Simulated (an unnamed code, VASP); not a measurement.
# Cross-check of AlCo between VASP and the unnamed code, part 2 of 2

Aim: how closely do two programs agree when they are given the same cell, functional and k mesh? The cell is taken from a series of runs on this material, whose earlier steps may have relaxed, scaled, displaced or heated it; both programs get it as it stands.

VASP 6.6.1 and the unnamed code.

So far: Starting point; VASP: zone-centre phonons, PBEsol.

### 3. The unnamed code: zone-centre phonons, PBEsol

Level of this step: the unnamed code beside VASP: Kohn-Sham DFT, plane waves, PBEsol (unnamed code).

The unnamed code runs on its PAW soft_1 files.

The same cell, functional, mesh and smearing now go to the unnamed code, which takes its cutoff from its data sets.

input.yaml

```yaml
crystal:
  lattice:
    - [2.7862089234, 0.0, 0.0]
    - [0.0, 2.7862089234, 0.0]
    - [0.0, 0.0, 2.9350972846]
  atoms:
    - { symbol: Al, position: [0.0, 0.0, 0.0] }
    - { symbol: Co, position: [0.5, 0.5, 0.5] }
kpoints:
  mp_grid: { grid: [16, 16, 16] }
hamiltonian:
  xc: pbesol
  pseudopotentials: { kind: paw, paw: { folder: soft_1 }, xc_functional: pbe }
scf:
  occupations: { method: methfessel_paxton, width: 0.2 }
output:
  eigenvalues: true
phonons:
  method: dfpt
```

The run is started by

```
$ dft run input.yaml --threads 4 --pin off --max-ram 10240MiB --backend cpu --events-out ev --progress --plain --runs-dir out
```

Numbers of over 12 decimals in the logs are rounded to 6 here.

The log of the run:

```text
zone centre: on kpoints.mp_grid the ground state, and the responses unless they are solved on pairs of k-points, stand on 729 of the mesh's 4096 k-points, reduced under 8 symmetry operations, with k and −k counted as one. Each operation leaves every solved displacement unchanged or reverses it
Engine: dft, aarch64-unknown-linux-gnu
Pseudopotentials: kind: paw
Pseudopotential: Al, paw, valence charge 3, recommended cutoff 420 eV (normal), soft_1/Al.paw
Pseudopotential: Co, paw, valence charge 17, recommended cutoff 420 eV (normal), soft_1/Co.paw
Functional definition: PBEsol
  exchange = pbesol_x
  correlation = pbesol_c
Crystal: 2 atoms, lattice volume = 22.785 Å³
Basis set: ecut = 420 eV, 461 PW (Γ), exchange–correlation on 40×40×40 points (8 copies of the dense FFT grid, shifted against one another)
Bands: 14, of which v1, the nominal top of the filled ones, is band 10 counted from 1 (9 counted from 0)
Symmetry: 16 space group operations
k-points: 729 of 4096 (irreducible under 8 space group operations)
Non-local potential: Al, projectors of the file, l = 0: 2, l = 1: 2, l = 2: 1
Non-local potential: Co, projectors of the file, l = 0: 3, l = 1: 2, l = 2: 3, l = 3: 1
PAW form: soft (Blöchl's): semilocal exchange-correlation on the pseudo side does not see the compensation charge
PAW frozen core: Al, regenerated for the run's functional, and the local potential with it (the file was generated under x = pbe(κ = 0.804, μ = 0.219515), c = pbe(β = 0.066725))
PAW frozen core: Co, regenerated for the run's functional, and the local potential with it (the file was generated under x = pbe(κ = 0.804, μ = 0.219515), c = pbe(β = 0.066725))
PAW one-centre angular grid: Al, 110 points (default); XC on 64 Gauss nodes
PAW one-centre angular grid: Co, 590 points (default); XC on 64 Gauss nodes
Initial density: superposition of atomic densities (chi_scale 0.1, normalization cell, long waves kept (reshape's long-wave potential 0.00 eV rms))
Initial wavefunctions: pseudopotential atomic-orbital guess
Functional: x = pbesol(κ = 0.804, μ = 0.123457), c = pbesol(β = 0.046)
SCF iter   1: F=—  HF=-5618.983212 eV  |F-HF|=—  |Δ(HF+E_count)|=         —  Δρ=7.29e-2  dr2=1.05e0  ethr=3.10e-3  ⟨swp⟩=4.0  Hψ=46386  notcnv=0
preconditioner: auto → none  [metal: Δε(μ)=0.010 eV  Ē_g=8.601 eV  σ=0.200 eV  W_gap=0.04  n_scr=6 (ndim 8)  ℏωp=26.9 eV  f_vac=0.000  D(μ)=0.87/eV (n_scr^D=6)  sad-step TF]
SCF iter   2: F=—  HF=-5618.970579 eV  |F-HF|=—  |Δ(HF+E_count)|=   1.26e-2  S|Δr|=    0.00e0  Δρ=7.83e-2  dr2=1.23e0  ethr=3.10e-3  ⟨swp⟩=1.0  Hψ=16039  notcnv=0
SCF iter   3: F=—  HF=-5618.766431 eV  |F-HF|=—  |Δ(HF+E_count)|=   2.04e-1  S|Δr|=    0.00e0  Δρ=1.38e-2  dr2=3.80e-2  ethr=3.10e-3  ⟨swp⟩=2.3  Hψ=14588  notcnv=0
SCF iter   4: F=—  HF=-5618.758723 eV  |F-HF|=—  |Δ(HF+E_count)|=   7.71e-3  S|Δr|=    0.00e0  Δρ=6.75e-4  dr2=5.43e-5  ethr=1.90e-4  ⟨swp⟩=1.1  Hψ=15765  notcnv=0  defer=17
SCF iter   5: F=—  HF=-5618.758740 eV  |F-HF|=—  |Δ(HF+E_count)|=   1.68e-5  S|Δr|=    0.00e0  Δρ=3.21e-4  dr2=1.45e-5  ethr=2.72e-7  ⟨swp⟩=2.0  Hψ=17441  notcnv=0  defer=17
SCF iter   6: F=—  HF=-5618.758740 eV  |F-HF|=—  |Δ(HF+E_count)|=   1.97e-7  S|Δr|=    0.00e0  Δρ=2.40e-5  dr2=7.76e-8  ethr=7.27e-8  ⟨swp⟩=2.3  Hψ=12769  notcnv=0  defer=17
SCF iter   7: F=—  HF=-5618.758730 eV  |F-HF|=—  |Δ(HF+E_count)|=   1.02e-5  S|Δr|=    0.00e0  Δρ=6.24e-6  dr2=4.70e-9  ethr=3.88e-10  ⟨swp⟩=2.3  Hψ=15598  notcnv=0  defer=17
SCF iter   8: F=—  HF=-5618.758730 eV  |F-HF|=—  |Δ(HF+E_count)|=   1.30e-9  S|Δr|=    0.00e0  Δρ=3.70e-7  dr2=1.20e-11  ethr=2.35e-11  ⟨swp⟩=2.0  Hψ=13033  notcnv=0  defer=17
SCF iter   9: F=-5618.758730 eV  HF=-5618.758730 eV  |F-HF|=9.09e-13  |Δ(HF+E_count)|=  2.73e-12  S|Δr|=    0.00e0  Δρ=1.24e-7  dr2=2.45e-12  ethr=1.00e-12  ⟨swp⟩=5.1  Hψ=41858  notcnv=0
SCF 1 converged in 9 iterations: F = -5618.758730 eV  dr2 = 2.45e-12
  greatest PAW one-centre occupation: 1.001 electrons in one spin orbital (limit 2), on the Co atom at site 1 (counted from 0), in its partial waves of l = 1
DFPT response loops at Γ: preconditioner auto → Kerker (q_TF=auto, 2.670 Å⁻¹) (partly filled bands, converged f_vac=0.000); β = 1.00, the filter's whole step (`scf.mixing.beta` (0.50) is not read by the response loops under this deck's `scf.mixing.preconditioner`; to damp them name `kerker` or `kerker_dos`, under which they read `scf.mixing.beta`, and type it under 1.00, their step now; both keys bind the ground state too); Broyden in place of MSR1
SCF converged after 9 iterations
Stability not checked: this state was not tested for a lower state beside it, because cold or Methfessel-Paxton smearing, or corrected tetrahedra, fill the levels in a way that the test cannot read (fill_not_monotonic; see scf.lower_state_search)
Free energy (F): -5618.758730 eV
Harris-Foulkes:  -5618.758730 eV  (|F-HF|=9.09e-13)
Internal energy: -5618.757367 eV  (E = F + TS)
E sigma→0 (E₀):  -5618.758389 eV
Entropy (-TS):   -0.001362 eV (-0.681 meV/atom)
Fermi energy:    14.535997 eV
--- Per-component energies (eV) ---
  E_band       = -280.356606
  E_kinetic    = 322.661982
  E_local      = -3476.225655  (includes V_loc(G=0)·N_el)
  E_nonlocal   = 450.100736
  E_hartree    = 1570.239595
  E_xc         = -131.514116
  E_vxc        = -150.930970  (∫ρ·V_xc dr)
  E_paw        = -2000.525801  (= ΣΔE_a)
  E_vpaw       = -566.441960  (= ΣTr[D̂ρ^β])
  E_aug_tail   = -0.000032  (compensation charges beyond the density's cutoff)
  E_ewald      = -2353.701636
  E_core_change = 0.207559  (= ΣΔE_core)
  E_smearing   = -0.001362  (= −TS)
  E_closure    = -0.000000  (closes the sum)
  Σ components = -5618.758730   (vs F -5618.758730, Δ=0.00e0)
--- Band table (eV; the first three rows and the last of 729) ---
  k-point 0: bands = [... 6 lower, 11.5905, 13.7376, 13.7376, 13.9223, 19.3959, 21.2777, 21.2777, 23.1218]
  k-point 1: bands = [... 6 lower, 11.6083, 13.7048, 13.7048, 13.9255, 18.8190, 21.3734, 21.3734, 23.5509]
  k-point 2: bands = [... 6 lower, 11.6597, 13.6140, 13.6140, 13.9347, 17.6852, 21.6532, 21.6532, 23.5000]
  k-point 728: bands = [... 6 lower, 10.6138, 14.3176, 14.5064, 16.8365, 17.0218, 17.0218, 18.8987, 19.8769]
--- Phonons (Γ-DFPT): 4 representative perturbations + reference, on 729 of 4096 k-points (Σ response iterations 12) ---
  k mesh reduced under 8 symmetry operations, with k and −k counted as one. Each operation leaves every solved displacement unchanged or reverses it
  ASR residual: 4.185e-5 → 0.000e0 eV/Å²; symmetrization residual: 1.741e-6 eV/Å²
  ASR residual per site (eV/Å²): 1.21e-5 4.19e-5
  Γ frequencies (cm⁻¹): 0.00 0.00 0.00 328.93 328.93 332.81
  non-analytic LO–TO correction: not included (Born effective charges unavailable; polar crystals: no LO–TO splitting at Γ)
```

Wall time 24 s (4 threads of Arm Neoverse V1, shared host); peak memory 0.95 GiB.

### 4. Differences

Known differences besides the potentials themselves: the data sets hold 20 valence electrons in the unnamed code (on its PAW soft_1 files) and 12 in VASP; the cutoff is 420 eV in the unnamed code and 600 eV in VASP; the unnamed code makes its cores anew for this functional, VASP keeps those of its PBE data sets. Total energies have different zeros and are not compared.

Compared:

```csv
quantity,unnamed code,VASP,difference
optical mode 1 to 2 (cm⁻¹),328.9,330.1,-0.34 %
optical mode 3 (cm⁻¹),332.8,334.2,-0.42 %
```

Modes are paired by rising frequency, not by their patterns, so a pair may set unlike modes beside each other; they are those without the splitting of longitudinal modes.

### 5. Results

```
r.m.s. difference of the optical zone-centre modes, each program's sorted by frequency (zone-centre phonons, PBEsol) : 1.2 cm⁻¹
```

**Reading.** The r.m.s. difference of the optical zone-centre modes, each program's sorted by frequency is 1.2 cm⁻¹ (zone-centre phonons, PBEsol). The data sets hold unlike numbers of valence electrons (20 in the unnamed code and 12 in VASP), so part of the differences may come from the potentials. Such differences can come from data sets, numerical settings and the points named under the comparisons, not from the functional's error against experiment.

[Lines on the potential files, build, host, timing and source positions are cut from VASP's logs without a mark.]

[Logs are printed without paths, hosts, clocks, repeated set-up lines and the standing remarks that a program may print on its own settings, such as how far it seeks lower states.]

[Hosts, paths, dates, database ids (printed as entryN), source tags and the programs' standing remarks are cut or masked in the printed files.]

[VASP runs that did not converge can be left out without a line of their own.]
